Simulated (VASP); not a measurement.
# Ca3P2 (Pm-3m) in VASP: a series of runs

Runs on Ca3P2. Level: PBEsol. Tasks: single point.

Everything below comes from runs of VASP 6.6.1. Logs are shortened: lines on timing, memory, paths and dates and some standing lists are left out, and cuts for length are marked.

## (1) The cell of the first run

It takes space group Pm-3m (No. 221, cubic). Conventional cell: a = 5.238 Å, b = 5.238 Å, c = 5.238 Å, α = 90.00°, β = 90.00°, γ = 90.00°. Ca (site symmetry 4/mmm) has 2 P at 2.62 Å within 3.5 Å. Within 4.9 Å of P (site symmetry m-3m) lie 12 Ca at 3.70 Å and 8 P at 4.54 Å. Within 3.5 Å of P (site symmetry m-3m) lie 6 Ca at 2.62 Å.

## (2) Single point, PBEsol

Contents of INCAR:

```
SYSTEM = Ca3P2
  ALGO = Normal
  EDIFF = 1E-6
  ENCUT = 500
  GGA = PS
  GGA_COMPAT = .False.
  ISIF = 2
  ISMEAR = 0
  LASPH = .True.
  LCHARG = .True.
  LELF = .True.
  LREAL = .False.
  LVHAR = .True.
  LWAVE = .False.
  NBANDS = 28
  NELM = 120
  PREC = Accurate
  SIGMA = 0.01
```

Contents of KPOINTS:

```
k-points
0
Gamma
  3 3 3
  0 0 0
```

Contents of POSCAR:

```
Ca3P2
1.0
    5.2382344459      0.0000000000      0.0000000000
    0.0000000000      5.2382344459      0.0000000000
    0.0000000000      0.0000000000      5.2382344459
Ca P
3 2
Direct
    0.0000000000      0.5000000000      0.5000000000
    0.5000000000      0.0000000000      0.5000000000
    0.5000000000      0.5000000000      0.0000000000
    0.0000000000      0.0000000000      0.0000000000
    0.5000000000      0.5000000000      0.5000000000
```

Potentials or basis: VASP PAW PBE potentials, release 64 (Ca_sv, P).

On the command line:

```console
$ cat potpaw_PBE.64/Ca_sv/POTCAR potpaw_PBE.64/P/POTCAR > POTCAR
$ mpirun -np 1 vasp_std > vasp.out
```

OUTCAR:

```text
SYSTEM = Ca3P2
   EDIFF = 1E-6
   ENCUT = 500
   GGA = PS
   ISIF = 2
   ISMEAR = 0
   LASPH = .True.
   LREAL = .False.
   NELM = 120
   PREC = Accurate

 ion  position               nearest neighbor table
   1  0.000  0.500  0.500-   5 2.62   5 2.62
   2  0.500  0.000  0.500-   5 2.62   5 2.62
   3  0.500  0.500  0.000-   5 2.62   5 2.62
   4  0.000  0.000  0.000-
   5  0.500  0.500  0.500-   1 2.62   2 2.62   3 2.62   3 2.62   2 2.62   1 2.62

  LATTYP: Found a simple cubic cell.
 ALAT       =     5.2382344459

  Lattice vectors:

 A1 = (   5.2382344459,   0.0000000000,   0.0000000000)
 A2 = (   0.0000000000,   5.2382344459,   0.0000000000)
 A3 = (   0.0000000000,   0.0000000000,   5.2382344459)

Analysis of symmetry for initial positions (statically):
=====================================================================
 Subroutine PRICEL returns:
 Original cell was already a primitive cell.

 Routine SETGRP: Setting up the symmetry group for a
 simple cubic supercell.

 Subroutine GETGRP returns: Found 48 space group operations
 (whereof 48 operations were pure point group operations)
 out of a pool of 48 trial point group operations.

The static configuration has the point symmetry O_h .

Analysis of symmetry for dynamics (positions and initial velocities):
=====================================================================
 Subroutine PRICEL returns:
 Original cell was already a primitive cell.

 Routine SETGRP: Setting up the symmetry group for a
 simple cubic supercell.

 Subroutine GETGRP returns: Found 48 space group operations
 (whereof 48 operations were pure point group operations)
 out of a pool of 48 trial point group operations.

The dynamic configuration has the point symmetry O_h .

 Subroutine INISYM returns: Found 48 space group operations
 (whereof 48 operations are pure point group operations),
 and found     1 'primitive' translations

----------------------------------------------------------------------------------------

                                     Primitive cell

  volume of cell :     143.7324

  direct lattice vectors                    reciprocal lattice vectors
     5.238234446  0.000000000  0.000000000     0.190904017  0.000000000  0.000000000
     0.000000000  5.238234446  0.000000000     0.000000000  0.190904017  0.000000000
     0.000000000  0.000000000  5.238234446     0.000000000  0.000000000  0.190904017

  length of vectors
     5.238234446  5.238234446  5.238234446     0.190904017  0.190904017  0.190904017

  position of ions in fractional coordinates (direct lattice)
     0.000000000  0.500000000  0.500000000
     0.500000000  0.000000000  0.500000000
     0.500000000  0.500000000  0.000000000
     0.000000000  0.000000000  0.000000000
     0.500000000  0.500000000  0.500000000

  ion indices of the primitive-cell ions
   primitive index   ion index
                 1           1
                 2           2
                 3           3
                 4           4
                 5           5

----------------------------------------------------------------------------------------

 KPOINTS: k-points

Automatic generation of k-mesh.
 Grid dimensions read from file:
 generate k-points for:    3    3    3

 Generating k-lattice:

  Cartesian coordinates                     Fractional coordinates (reciprocal lattice)
     0.063634672  0.000000000  0.000000000     0.333333333  0.000000000  0.000000000
     0.000000000  0.063634672  0.000000000     0.000000000  0.333333333  0.000000000
     0.000000000  0.000000000  0.063634672     0.000000000  0.000000000  0.333333333

  Length of vectors
     0.063634672  0.063634672  0.063634672

  Shift w.r.t. Gamma in fractional coordinates (k-lattice)
     0.000000000  0.000000000  0.000000000

 Subroutine IBZKPT returns following result:
 ===========================================

 Found      4 irreducible k-points:

 Following reciprocal coordinates:
            Coordinates               Weight
  0.000000  0.000000  0.000000      1.000000
  0.333333  0.000000  0.000000      6.000000
  0.333333  0.333333  0.000000     12.000000
  0.333333  0.333333  0.333333      8.000000
   k-points           NKPTS =      4   k-points in BZ     NKDIM =      4   number of bands    NBANDS=     28
   number of dos      NEDOS =    301   number of ions     NIONS =      5
   total plane-waves  NPLWV =  64000
   dimension x,y,z NGX =    40 NGY =   40 NGZ =   40
   dimension x,y,z NGXF=    80 NGYF=   80 NGZF=   80
   ions per type =               3   2
   NGX,Y,Z   is equivalent  to a cutoff of  12.69, 12.69, 12.69 a.u.
   NGXF,Y,Z  is equivalent  to a cutoff of  25.39, 25.39, 25.39 a.u.
 SYSTEM =  Ca3P2
   PREC   = accura    normal or accurate (medium, high low for compatibility)
   ISTART =      0    job   : 0-new  1-cont  2-samecut
   ICHARG =      2    charge: 1-file 2-atom 10-const
   ISPIN  =      1    spin polarized calculation?
   LNONCOLLINEAR =      F non collinear calculations
   LSORBIT =      F    spin-orbit coupling
   LASPH  =      T    aspherical Exc in radial PAW
   ENCUT  =  500.0 eV  36.75 Ry    6.06 a.u.   9.55  9.55  9.55*2*pi/ulx,y,z
   NELM   =    120;   NELMIN=  2; NELMDL= -5     # of ELM steps
   EDIFF  = 0.1E-05   stopping-criterion for ELM
   LREAL  =      F    real-space projection
[... 7 lines left out ...]
   TEBEG  =    0.0;   TEEND  =   0.0 temperature during run
   PSTRESS=    0.0 pullay stress
   NELECT =      40.0000    total number of electrons
   NUPDOWN=      -1.0000    fix difference up-down
   EMIN   =  10.00;   EMAX   =-10.00  energy-range for DOS
   EFERMI =   0.00;   METHOD = LEGACY
   ISMEAR =     0;   SIGMA  =   0.01  broadening in eV -4-tet -1-fermi 0-gaus
   EFERMI_NEDOS =   21; number of points for ismear=-14 and -15
   IALGO  =     38    algorithm
   IMIX   =      4    mixing-type and parameters
     AMIX     =   0.40;   BMIX     =  1.00
     AMIX_MAG =   1.60;   BMIX_MAG =  1.00
  volume/ion in A,a.u.               =      28.75       193.99
  Fermi-wavevector in a.u.,A,eV,Ry     =   1.068833  2.019802 15.543353  1.142404
  Thomas-Fermi vector in A             =   2.204494
   LORBIT       =      0    0 simple, 1 ext, 2 COOP (PROOUT), +10 PAW based schemes
   GGA     = PS    functional components
   LHFCALC =     F    Hartree Fock is set to
   AEXX    =    0.0000 exact exchange contribution
   IVDW    =     0    specifies the selected vdW correction
   LEPSILON=     F    determine dielectric tensor
   LRPA    =     F    only Hartree local field effects (RPA)
 non-spin polarized calculation
 Gauss-broadening in eV      SIGMA  =   0.01
  energy-cutoff  :      500.00
  volume of cell :      143.73
 maximum number of plane-waves:      3743
 NGX is ok and might be reduce to    40
   NGX = 19   NGY = 19   NGZ = 19

 number of electron      40.0000007 magnetization

 Free energy of the ion-electron system (eV)
  ---------------------------------------------------
  ext. energy  EPLUGINS =         0.00000000
  ---------------------------------------------------
  free energy    TOTEN  =       -21.51888801 eV

  energy without entropy =      -21.51888801  energy(sigma->0) =      -21.51888801

 E-fermi :   2.9097     XC(G=0):  -8.6771

 val. band max:        2.8256241535   @ k =   0.0000   0.0000   0.0000
 cond. band min:       3.1920554610   @ k =   0.0000   0.0000   0.0000
 fundamental gap:      0.3664313075
 Fermi energy:         2.9096515386

 k-point     1 :       0.0000    0.0000    0.0000
  band No.  band energies     occupation
      1     -37.9866      2.00000
      2     -37.9534      2.00000
      3     -37.9534      2.00000
      4     -19.2008      2.00000
      5     -19.2008      2.00000
      6     -19.2008      2.00000
[... 20 lines left out ...]
     27       6.4624      0.00000
     28       6.4625      0.00000

 k-point     2 :       0.3333    0.0000    0.0000
  band No.  band energies     occupation
      1     -37.9795      2.00000
      2     -37.9602      2.00000
      3     -37.9533      2.00000
      4     -19.1758      2.00000
      5     -19.1758      2.00000
      6     -19.1619      2.00000
[... 20 lines left out ...]
     27       6.2045      0.00000
     28       6.4861      0.00000

 k-point     3 :       0.3333    0.3333    0.0000
  band No.  band energies     occupation
      1     -37.9736      2.00000
      2     -37.9614      2.00000
      3     -37.9577      2.00000
      4     -19.2112      2.00000
      5     -19.1555      2.00000
      6     -19.1469      2.00000
[... 20 lines left out ...]
     27       6.2185      0.00000
     28       6.5183      0.00000

 k-point     4 :       0.3333    0.3333    0.3333
  band No.  band energies     occupation
      1     -37.9697      2.00000
      2     -37.9614      2.00000
      3     -37.9614      2.00000
      4     -19.2859      2.00000
      5     -19.1615      2.00000
      6     -19.1611      2.00000
[... 20 lines left out ...]
     27       6.2641      0.00000
     28       6.4380      0.00000

------------------------ aborting loop because EDIFF is reached ----------------------------------------

  FORCE on cell =-STRESS in cart. coord.  units (eV):
  Direction    XX          YY          ZZ          XY          YZ          ZX
  --------------------------------------------------------------------------------------
  -------------------------------------------------------------------------------------
  Total        0.2487808      0.2487808      0.2487808      0.0000000     -0.0000000      0.0000000
  in kB        2.7731449      2.7731449      2.7731449      0.0000000     -0.0000000      0.0000000
  external PRESSURE =       2.7731449 kB  Pullay stress =       0.0000000 kB

 VOLUME and BASIS-vectors are now :
 -----------------------------------------------------------------------------
  energy-cutoff  :      500.00
  volume of cell :      143.73
      direct lattice vectors                 reciprocal lattice vectors
     5.238234446  0.000000000  0.000000000     0.190904017  0.000000000  0.000000000
     0.000000000  5.238234446  0.000000000     0.000000000  0.190904017  0.000000000
     0.000000000  0.000000000  5.238234446     0.000000000  0.000000000  0.190904017

 POSITION                                       TOTAL-FORCE (eV/Angst)
 -----------------------------------------------------------------------------------
      0.00000      2.61912      2.61912         0.000000      0.000000      0.000000
      2.61912      0.00000      2.61912         0.000000      0.000000      0.000000
      2.61912      2.61912      0.00000         0.000000      0.000000      0.000000
      0.00000      0.00000      0.00000         0.000000      0.000000      0.000000
      2.61912      2.61912      2.61912         0.000000      0.000000      0.000000
 -----------------------------------------------------------------------------------
    total drift:                               -0.000000     -0.000000     -0.000000

  FREE ENERGIE OF THE ION-ELECTRON SYSTEM (eV)
  ---------------------------------------------------
  free  energy   TOTEN  =       -21.5188880103 eV

  energy  without entropy=      -21.5188880103  energy(sigma->0) =      -21.51888801
```

It took 53 s on 1 thread of Intel Xeon 8259CL, shared host; peak memory 0.23 GiB.

Results:

| Property | Result |
| --- | --- |
| Free energy | -21.5189 eV |
| Pressure | 0.3 GPa |
| Band gap on the k mesh | 0.37 eV, direct |

Caveat: the PAW data sets were made with another functional, which shifts forces and pressure a little.

## (3) Single point, PBEsol

This run uses another cell than the first one, of 29.94 Å³/atom, 1.042 times its volume.

Contents of INCAR:

```
PREC = Accurate
ENCUT = 500
EDIFF = 1E-6
ISMEAR = 0
SIGMA = 0.01
LREAL = F
LASPH = T
NELM = 120
ALGO = Normal
ISIF = 2
LWAVE = F
LCHARG = T
GGA = PS
LELF = T
LVHAR = T
NBANDS = 28
GGA_COMPAT = F
```

Contents of KPOINTS:

```
regular mesh
0
Gamma
  3 3 3
```

Changes to POSCAR since step 2:

```diff
@@ -2,5 +2,5 @@
 1.0
-    5.2382344459      0.0000000000      0.0000000000
-    0.0000000000      5.2382344459      0.0000000000
-    0.0000000000      0.0000000000      5.2382344459
+    5.3100000000      0.0000000000      0.0000000000
+    0.0000000000      5.3100000000      0.0000000000
+    0.0000000000      0.0000000000      5.3100000000
 Ca P
```

Potentials or basis: VASP PAW PBE potentials, release 64 (Ca_sv, P).

On the command line:

```console
$ cat potpaw_PBE.64/Ca_sv/POTCAR potpaw_PBE.64/P/POTCAR > POTCAR
$ mpirun -np 1 vasp_std > vasp.out
```

Wall time 57 s (1 thread of Intel Xeon 8259CL, shared host); peak memory 0.23 GiB.

The run converged. Its results:

| Item | Value |
| --- | --- |
| Free energy | -21.4994 eV |
| Pressure | -1.4 GPa |
| Band gap on the k mesh | 0.27 eV, direct |

Levels at points of the mesh, in eV from the valence-band top:
| k point | band 17 | band 18 | band 19 | band 20 | band 21 | band 22 | band 23 | band 24 |
| --- | --- | --- | --- | --- | --- | --- | --- | --- |
| (0.00, 0.00, 0.00) | -1.68 | 0.00 | 0.00 | 0.00 | 0.27 | 0.92 | 0.92 | 1.06 |

Caveat: the PAW data sets were made with another functional, which shifts forces and pressure a little.

## (4) Single point, PBEsol

This run uses another cell than the first one, of 31.14 Å³/atom, 1.083 times its volume.

INCAR is that of step 3.

Contents of KPOINTS:

```
Automatic mesh
0
Gamma
  3 3 3
```

Changes to POSCAR since step 3:

```diff
@@ -2,5 +2,5 @@
 1.0
-    5.3100000000      0.0000000000      0.0000000000
-    0.0000000000      5.3100000000      0.0000000000
-    0.0000000000      0.0000000000      5.3100000000
+    5.3798764343      0.0000000000      0.0000000000
+    0.0000000000      5.3798764343      0.0000000000
+    0.0000000000      0.0000000000      5.3798764343
 Ca P
```

On the command line:

```console
$ cat potpaw_PBE.64/Ca_sv/POTCAR potpaw_PBE.64/P/POTCAR > POTCAR
$ mpirun -np 1 vasp_std > vasp.out
```

Run time: 55 s. Hardware: 1 thread of Intel Xeon 8259CL, shared host; peak memory 0.23 GiB.

The run converged. Its results:

```yaml
Free_energy: -21.4245 eV
Pressure: -2.7 GPa
Band_gap_on_the_k_mesh: 0.18 eV, direct
```

Levels at points of the mesh, in eV from the valence-band top:
```tsv
k point	band 18	band 19	band 20	band 21	band 22	band 23
(0.00, 0.00, 0.00)	0.00	0.00	0.00	0.18	0.94	0.94
```

Caveat: the PAW data sets were made with another functional, which shifts forces and pressure a little.

## (5) The runs side by side

| cell | gap on the mesh (eV) | pressure (GPa) |
| --- | --- | --- |
| a = 5.238 Å, 5 atoms | 0.37 | 0.3 |
| a = 5.310 Å, 5 atoms | 0.27 | -1.4 |
| a = 5.380 Å, 5 atoms | 0.18 | -2.7 |

Alike in all rows: task single point; level PBEsol; potentials or basis VASP PAW PBE potentials, release 64 (Ca_sv, P); no spin polarisation; k mesh 3 × 3 × 3; cutoff (eV) 500; smearing gaussian 0.01 eV.

Caveats: the PAW data sets were made with another functional, which shifts forces and pressure a little.

Total energies depend on the potentials used, so only differences within one code and one set of settings carry meaning.
